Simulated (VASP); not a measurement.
# Hf2Ga (I4/mcm) in VASP: notebook

Hf2Ga is run at these levels: PBEsol; tasks: single point, relaxation of shape and atoms at fixed volume.

Everything below comes from runs of VASP 6.6.1. Logs are shortened: lines on timing, memory, paths and dates and some standing lists are left out, and cuts for length are marked.

### 1 The cell of the first run

The structure is tetragonal, space group I4/mcm (No. 140). The conventional cell has a = 6.837 Å, b = 6.837 Å, c = 5.396 Å, α = 90.00°, β = 90.00°, γ = 90.00°. Hf (site symmetry m2m) has 4 Ga at 2.92 Å and 11 Hf at 2.99 to 3.66 Å within 3.8 Å. Ga (site symmetry 422) has 2 Ga at 2.70 Å and 8 Hf at 2.92 Å within 3.6 Å.

### 2 Single point, PBEsol (21.02 Å³/atom)

Input file INCAR:

```
SYSTEM = Hf2Ga
PREC = Accurate
ENCUT = 500
EDIFF = 1E-6
ISMEAR = 0
SIGMA = 0.1
LREAL = .FALSE.
LASPH = .TRUE.
NELM = 120
ALGO = Normal
ISIF = 2
LWAVE = .FALSE.
LCHARG = .TRUE.
GGA = PS
LELF = .TRUE.
LVHAR = .TRUE.
NBANDS = 42
GGA_COMPAT = .FALSE.
```

Input file KPOINTS:

```
Automatic mesh
0
G
  8 8 8
  0 0 0
```

Input file POSCAR:

```
Hf2Ga
1.0
   -3.4186755814      3.4186755814      2.6980227657
    3.4186755814     -3.4186755814      2.6980227657
    3.4186755814      3.4186755814     -2.6980227657
Hf Ga
4 2
Direct
    0.1543979759      0.6543979759      0.8087959517
    0.6543979759      0.8456020241      0.5000000000
    0.8456020241      0.3456020241      0.1912040483
    0.3456020241      0.1543979759      0.5000000000
    0.7500000000      0.7500000000      0.0000000000
    0.2500000000      0.2500000000      0.0000000000
```

Potentials or basis: VASP PAW PBE potentials, release 64 (Hf_pv, Ga_d).

Launch:

```console
cat potpaw_PBE.64/Hf_pv/POTCAR potpaw_PBE.64/Ga_d/POTCAR > POTCAR
mpirun -np 1 vasp_std > vasp.out
```

OUTCAR:

```text
SYSTEM = Hf2Ga
   PREC = Accurate
   ENCUT = 500
   EDIFF = 1E-6
   ISMEAR = 0
   LREAL = .FALSE.
   LASPH = .TRUE.
   NELM = 120
   ISIF = 2
   GGA = PS

 ion  position               nearest neighbor table
   1  0.154  0.654  0.809-   5 2.92   6 2.92   5 2.92   6 2.92   3 2.99   3 3.27   3 3.27   4 3.43
                             2 3.43   2 3.43   4 3.43   4 3.66   2 3.66   2 3.66   4 3.66
   2  0.654  0.846  0.500-   6 2.92   6 2.92   5 2.92   5 2.92   4 2.99   4 3.27   4 3.27   3 3.43
                             1 3.43   1 3.43   3 3.43   1 3.66   3 3.66   1 3.66   3 3.66
   3  0.846  0.346  0.191-   5 2.92   6 2.92   5 2.92   6 2.92   1 2.99   1 3.27   1 3.27   2 3.43
                             4 3.43   4 3.43   2 3.43   4 3.66   2 3.66   4 3.66   2 3.66
   4  0.346  0.154  0.500-   5 2.92   5 2.92   6 2.92   6 2.92   2 2.99   2 3.27   2 3.27   3 3.43
                             1 3.43   1 3.43   3 3.43   1 3.66   3 3.66   3 3.66   1 3.66
   5  0.750  0.750  0.000-   6 2.70   6 2.70   4 2.92   4 2.92   2 2.92   2 2.92   1 2.92   3 2.92
                             3 2.92   1 2.92
   6  0.250  0.250  0.000-   5 2.70   5 2.70   2 2.92   2 2.92   4 2.92   4 2.92   3 2.92   1 2.92
                             1 2.92   3 2.92

  LATTYP: Found a body centered tetragonal cell.
 ALAT       =     6.8373511628
 C/A-ratio  =     0.7892011691

  Lattice vectors:

 A1 = (  -3.4186755814,   3.4186755814,   2.6980227657)
 A2 = (   3.4186755814,  -3.4186755814,   2.6980227657)
 A3 = (   3.4186755814,   3.4186755814,  -2.6980227657)

Analysis of symmetry for initial positions (statically):
=====================================================================
 Subroutine PRICEL returns:
 Original cell was already a primitive cell.

 Routine SETGRP: Setting up the symmetry group for a
 body centered tetragonal supercell.

 Subroutine GETGRP returns: Found 16 space group operations
 (whereof  8 operations were pure point group operations)
 out of a pool of 16 trial point group operations.

The static configuration has the point symmetry C_4h.
 The point group associated with its full space group is D_4h.

Analysis of symmetry for dynamics (positions and initial velocities):
=====================================================================
 Subroutine PRICEL returns:
 Original cell was already a primitive cell.

 Routine SETGRP: Setting up the symmetry group for a
 body centered tetragonal supercell.

 Subroutine GETGRP returns: Found 16 space group operations
 (whereof  8 operations were pure point group operations)
 out of a pool of 16 trial point group operations.

The dynamic configuration has the point symmetry C_4h.
 The point group associated with its full space group is D_4h.

 Subroutine INISYM returns: Found 16 space group operations
 (whereof  8 operations are pure point group operations),
 and found     1 'primitive' translations

----------------------------------------------------------------------------------------

                                     Primitive cell

  volume of cell :     126.1309

  direct lattice vectors                    reciprocal lattice vectors
    -3.418675581  3.418675581  2.698022766     0.000000000  0.146255469  0.185320897
     3.418675581 -3.418675581  2.698022766     0.146255469  0.000000000  0.185320897
     3.418675581  3.418675581 -2.698022766     0.146255469  0.146255469  0.000000000

  length of vectors
     5.536606570  5.536606570  5.536606570     0.236081548  0.236081548  0.206836468

  position of ions in fractional coordinates (direct lattice)
     0.154397976  0.654397976  0.808795952
     0.654397976  0.845602024  0.500000000
     0.845602024  0.345602024  0.191204048
     0.345602024  0.154397976  0.500000000
     0.750000000  0.750000000  0.000000000
     0.250000000  0.250000000  0.000000000

  ion indices of the primitive-cell ions
   primitive index   ion index
                 1           1
                 2           2
                 3           3
                 4           4
                 5           5
                 6           6

----------------------------------------------------------------------------------------

 KPOINTS: Automatic mesh

Automatic generation of k-mesh.
 Grid dimensions read from file:
 generate k-points for:    8    8    8

 Generating k-lattice:

  Cartesian coordinates                     Fractional coordinates (reciprocal lattice)
     0.000000000  0.018281934  0.023165112     0.125000000  0.000000000  0.000000000
     0.018281934  0.000000000  0.023165112     0.000000000  0.125000000  0.000000000
     0.018281934  0.018281934  0.000000000     0.000000000  0.000000000  0.125000000

  Length of vectors
     0.029510193  0.029510193  0.025854558

  Shift w.r.t. Gamma in fractional coordinates (k-lattice)
     0.000000000  0.000000000  0.000000000

 Subroutine IBZKPT returns following result:
 ===========================================

 Found     59 irreducible k-points:

 Following reciprocal coordinates:
            Coordinates               Weight
  0.000000  0.000000  0.000000      1.000000
  0.125000  0.000000  0.000000      8.000000
  0.250000  0.000000  0.000000      8.000000
  0.375000 -0.000000  0.000000      8.000000
  0.500000  0.000000  0.000000      4.000000
  0.125000  0.125000  0.000000      8.000000
[... 16 lines left out ...]
  0.250000  0.125000  0.125000     16.000000
  0.375000  0.125000  0.125000      8.000000
 [... further k-points ...]
   k-points           NKPTS =     59   k-points in BZ     NKDIM =     59   number of bands    NBANDS=     42
   number of dos      NEDOS =    301   number of ions     NIONS =      6
   total plane-waves  NPLWV =  64000
   dimension x,y,z NGX =    40 NGY =   40 NGZ =   40
   dimension x,y,z NGXF=    80 NGYF=   80 NGZF=   80
   ions per type =               4   2
   NGX,Y,Z   is equivalent  to a cutoff of  12.01, 12.01, 12.01 a.u.
   NGXF,Y,Z  is equivalent  to a cutoff of  24.02, 24.02, 24.02 a.u.
 SYSTEM =  Hf2Ga
   PREC   = accura    normal or accurate (medium, high low for compatibility)
   ISTART =      0    job   : 0-new  1-cont  2-samecut
   ICHARG =      2    charge: 1-file 2-atom 10-const
   ISPIN  =      1    spin polarized calculation?
   LNONCOLLINEAR =      F non collinear calculations
   LSORBIT =      F    spin-orbit coupling
   LASPH  =      T    aspherical Exc in radial PAW
   ENCUT  =  500.0 eV  36.75 Ry    6.06 a.u.  10.09 10.09 10.09*2*pi/ulx,y,z
   NELM   =    120;   NELMIN=  2; NELMDL= -5     # of ELM steps
   EDIFF  = 0.1E-05   stopping-criterion for ELM
   LREAL  =      F    real-space projection
   EDIFFG = 0.1E-04   stopping-criterion for IOM
   NSW    =      0    number of steps for IOM
   IBRION =     -1    ionic relax: 0-MD 1-quasi-New 2-CG
   NFREE  =      0    steps in history (QN), initial steepest desc. (CG)
   ISIF   =      2    stress and relaxation
   ISYM   =      2    0-nonsym 1-usesym 2-fastsym
   POTIM  = 0.5000    time-step for ionic-motion
   TEBEG  =    0.0;   TEEND  =   0.0 temperature during run
   PSTRESS=    0.0 pullay stress
   NELECT =      66.0000    total number of electrons
   NUPDOWN=      -1.0000    fix difference up-down
   EMIN   =  10.00;   EMAX   =-10.00  energy-range for DOS
   EFERMI =   0.00;   METHOD = LEGACY
   ISMEAR =     0;   SIGMA  =   0.10  broadening in eV -4-tet -1-fermi 0-gaus
   EFERMI_NEDOS =   21; number of points for ismear=-14 and -15
   IALGO  =     38    algorithm
   IMIX   =      4    mixing-type and parameters
     AMIX     =   0.40;   BMIX     =  1.00
     AMIX_MAG =   1.60;   BMIX_MAG =  1.00
  volume/ion in A,a.u.               =      21.02       141.86
  Fermi-wavevector in a.u.,A,eV,Ry     =   1.319215  2.492955 23.678614  1.740329
  Thomas-Fermi vector in A             =   2.449129
   LORBIT       =      0    0 simple, 1 ext, 2 COOP (PROOUT), +10 PAW based schemes
   GGA     = PS    functional components
   LHFCALC =     F    Hartree Fock is set to
   AEXX    =    0.0000 exact exchange contribution
   IVDW    =     0    specifies the selected vdW correction
   LEPSILON=     F    determine dielectric tensor
   LRPA    =     F    only Hartree local field effects (RPA)
 non-spin polarized calculation
 Gauss-broadening in eV      SIGMA  =   0.10
  energy-cutoff  :      500.00
  volume of cell :      126.13
 maximum number of plane-waves:      3226
   NGX = 21   NGY = 21   NGZ = 21

 number of electron      66.0000015 magnetization

 Free energy of the ion-electron system (eV)
  ---------------------------------------------------
  ext. energy  EPLUGINS =         0.00000000
  ---------------------------------------------------
  free energy    TOTEN  =       -50.94132418 eV

  energy without entropy =      -50.91079339  energy(sigma->0) =      -50.92605879

 E-fermi :   4.3678     XC(G=0): -11.3761

 val. band max:        4.3672702365   @ k =   0.5000   0.5000   0.0000
 cond. band min:       4.3705895907   @ k =   0.2500   0.2500   0.0000
 fundamental gap:      0.0033193542
 Fermi energy:         4.3677952208

 k-point     1 :       0.0000    0.0000    0.0000
  band No.  band energies     occupation
      1     -26.1383      2.00000
      2     -26.1351      2.00000
      3     -26.0296      2.00000
      4     -26.0296      2.00000
      5     -25.9904      2.00000
      6     -25.9904      2.00000
[... 34 lines left out ...]
     41       7.7087      0.00000
     42       8.2058      0.00000

 k-point     2 :       0.1250    0.0000    0.0000
  band No.  band energies     occupation
      1     -26.1462      2.00000
      2     -26.1363      2.00000
      3     -26.0452      2.00000
      4     -26.0410      2.00000
      5     -25.9788      2.00000
      6     -25.9676      2.00000
[... 34 lines left out ...]
     41       7.7602      0.00000
     42       8.4432      0.00000

 k-point     3 :       0.2500    0.0000    0.0000
  band No.  band energies     occupation
      1     -26.1640      2.00000
      2     -26.1420      2.00000
      3     -26.0587      2.00000
      4     -26.0344      2.00000
      5     -25.9589      2.00000
      6     -25.9527      2.00000
[... 897 lines left out ...]
      4     -26.0108      2.00000
      5     -25.9636      2.00000
      6     -25.9550      2.00000
[... 34 lines left out ...]
     41       8.2241      0.00000
     42       8.2850      0.00000

 k-point    24 :       0.3750    0.1250    0.1250
  band No.  band energies     occupation
      1     -26.1595      2.00000
      2     -26.1595      2.00000
      3     -26.0370      2.00000
      4     -26.0370      2.00000
      5     -25.9603      2.00000
      6     -25.9603      2.00000
[... 34 lines left out ...]
     41       8.1040      0.00000
     42       8.1660      0.00000

 [... further k-points ...]
[... 5 lines left out ...]
  --------------------------------------------------------------------------------------
  -------------------------------------------------------------------------------------
  Total       -8.1522257     -8.1522257     -8.1631369      0.0000000      0.0000000      0.0000000
  in kB     -103.5536458   -103.5536458   -103.6922459      0.0000000      0.0000000      0.0000000
  external PRESSURE =    -103.5998459 kB  Pullay stress =       0.0000000 kB

 VOLUME and BASIS-vectors are now :
 -----------------------------------------------------------------------------
  energy-cutoff  :      500.00
  volume of cell :      126.13
      direct lattice vectors                 reciprocal lattice vectors
    -3.418675581  3.418675581  2.698022766     0.000000000  0.146255469  0.185320897
     3.418675581 -3.418675581  2.698022766     0.146255469  0.000000000  0.185320897
     3.418675581  3.418675581 -2.698022766     0.146255469  0.146255469  0.000000000

 POSITION                                       TOTAL-FORCE (eV/Angst)
 -----------------------------------------------------------------------------------
      4.47435      1.05567      0.00000        -0.005020     -0.005020      0.000000
      2.36300      1.05567      2.69802         0.005020     -0.005020      0.000000
     -1.05567      2.36300      2.69802         0.005020      0.005020     -0.000000
      1.05567      2.36300      0.00000        -0.005020      0.005020      0.000000
      0.00000      0.00000      4.04703        -0.000000      0.000000      0.000000
      0.00000      0.00000      1.34901        -0.000000      0.000000      0.000000
 -----------------------------------------------------------------------------------
    total drift:                               -0.000000     -0.000000      0.000000

  FREE ENERGIE OF THE ION-ELECTRON SYSTEM (eV)
  ---------------------------------------------------
  free  energy   TOTEN  =       -50.9413241843 eV

  energy  without entropy=      -50.9107933896  energy(sigma->0) =      -50.92605879
```

Run time: 7.7 min. Hardware: 1 thread of Oxide Virtual Turin-like, shared host; peak memory 0.36 GiB.

What came out:

```
Free energy            : -50.9413 eV
Pressure               : -10.4 GPa
Largest force          : 0.007 eV/Å
Band gap on the k mesh : zero (bands 33 and 34 overlap by 1.06 eV)
```

Forces on the atoms (eV/Å):
```
Hf  -0.005 -0.005  0.000
Hf   0.005 -0.005  0.000
Hf   0.005  0.005  0.000
Hf  -0.005  0.005  0.000
Ga   0.000  0.000  0.000
Ga   0.000  0.000  0.000
```

Caveat: the cell stands under tension; the PAW data sets were made with another functional, which shifts forces and pressure a little; spin-orbit coupling is left out, which moves the levels of the heavy elements.

### 3 Relaxation of shape and atoms at fixed volume, PBEsol (16.82 Å³/atom)

This run uses another cell than the first one, of 16.82 Å³/atom.

Input file INCAR:

```
SYSTEM = Hf2Ga
ALGO = Normal ; EDIFF = 1E-7
EDIFFG = -0.01 ; ENCUT = 500
GGA = PS ; GGA_COMPAT = .False.
IBRION = 2 ; ISIF = 4
ISMEAR = 0 ; LASPH = .True.
LCHARG = .False. ; LREAL = .False.
LWAVE = .False. ; NELM = 120
NELMIN = 4 ; NSW = 50
PREC = Accurate ; SIGMA = 0.1
```

Input file KPOINTS:

```
k-points
0
Gamma
  8 8 8
  0 0 0
```

Input file POSCAR:

```
Hf2Ga
1.0
   -3.1612330640      3.1612330640      2.5242847608
    3.1612330640     -3.1612330640      2.5242847608
    3.1612330640      3.1612330640     -2.5242847608
Hf Ga
4 2
Direct
    0.1532260171      0.6532260171      0.8064520341
    0.6532260171      0.8467739829      0.5000000000
    0.8467739829      0.3467739829      0.1935479659
    0.3467739829      0.1532260171      0.5000000000
    0.7500000000      0.7500000000      0.0000000000
    0.2500000000      0.2500000000      0.0000000000
```

Potentials or basis: VASP PAW PBE potentials, release 64 (Hf_pv, Ga_d).

Launch:

```console
cat potpaw_PBE.64/Hf_pv/POTCAR potpaw_PBE.64/Ga_d/POTCAR > POTCAR
mpirun -np 1 vasp_std > vasp.out
```

Run time: 10 min. Hardware: 1 thread of Oxide Virtual Turin-like, shared host; peak memory 0.32 GiB.

It converged, with:

```
Free energy                  : -50.5776 eV
Energy gained by relaxing    : 0.1 meV/atom
Ionic steps                  : 2
Pressure after relaxing      : 20.3 GPa
Largest force after relaxing : 0.004 eV/Å
Band gap on the k mesh       : zero (bands 33 and 34 overlap by 0.90 eV)
```

Forces in eV/Å, atoms in the order of the input:
```
Hf  -0.003 -0.003  0.000
Hf   0.003 -0.003  0.000
Hf   0.003  0.003  0.000
Hf  -0.003  0.003  0.000
Ga   0.000  0.000  0.000
Ga   0.000  0.000  0.000
```

Step by step:
```tsv
step	energy change (eV)	largest force (eV/Å)	pressure (GPa)	volume (Å³)
1	0.0000	0.0801	20.36	100.90
2	-0.0007	0.0036	20.31	100.90
```

Final structure:
```cif
data_structure
_symmetry_space_group_name_H-M 'P 1'
_symmetry_Int_Tables_number 1
_cell_length_a 5.1334
_cell_length_b 5.1334
_cell_length_c 5.1334
_cell_angle_alpha 104.021
_cell_angle_beta 104.021
_cell_angle_gamma 121.026
_cell_volume 100.90
loop_
_atom_site_label
_atom_site_type_symbol
_atom_site_fract_x
_atom_site_fract_y
_atom_site_fract_z
_atom_site_occupancy
Hf1 Hf 0.15279 0.65279 0.80559 1
Hf2 Hf 0.65279 0.84721 0.50000 1
Hf3 Hf 0.84721 0.34721 0.19441 1
Hf4 Hf 0.34721 0.15279 0.50000 1
Ga1 Ga 0.75000 0.75000 0.00000 1
Ga2 Ga 0.25000 0.25000 0.00000 1
```

Levels at points of the mesh, in eV from the Fermi level:
```tsv
k point	band 29	band 30	band 31	band 32	band 33	band 34	band 35	band 36	band 37	band 38
(0.00, 0.00, 0.00)	-1.09	-1.09	-1.04	-0.54	-0.54	-0.52	2.20	2.51	2.87	3.01
(0.50, 0.00, 0.00)	-0.48	-0.48	-0.42	-0.42	0.33	0.33	0.82	0.82	2.80	2.80
(0.50, 0.50, 0.00)	-1.39	-1.24	-1.03	-1.02	0.09	0.33	1.88	2.14	2.36	3.41
(0.50, 0.50, 0.50)	-1.20	-1.20	-0.44	-0.38	0.20	0.76	1.08	1.08	2.20	2.42
```

Caveat: the PAW data sets were made with another functional, which shifts forces and pressure a little; spin-orbit coupling is left out, which moves the levels of the heavy elements.
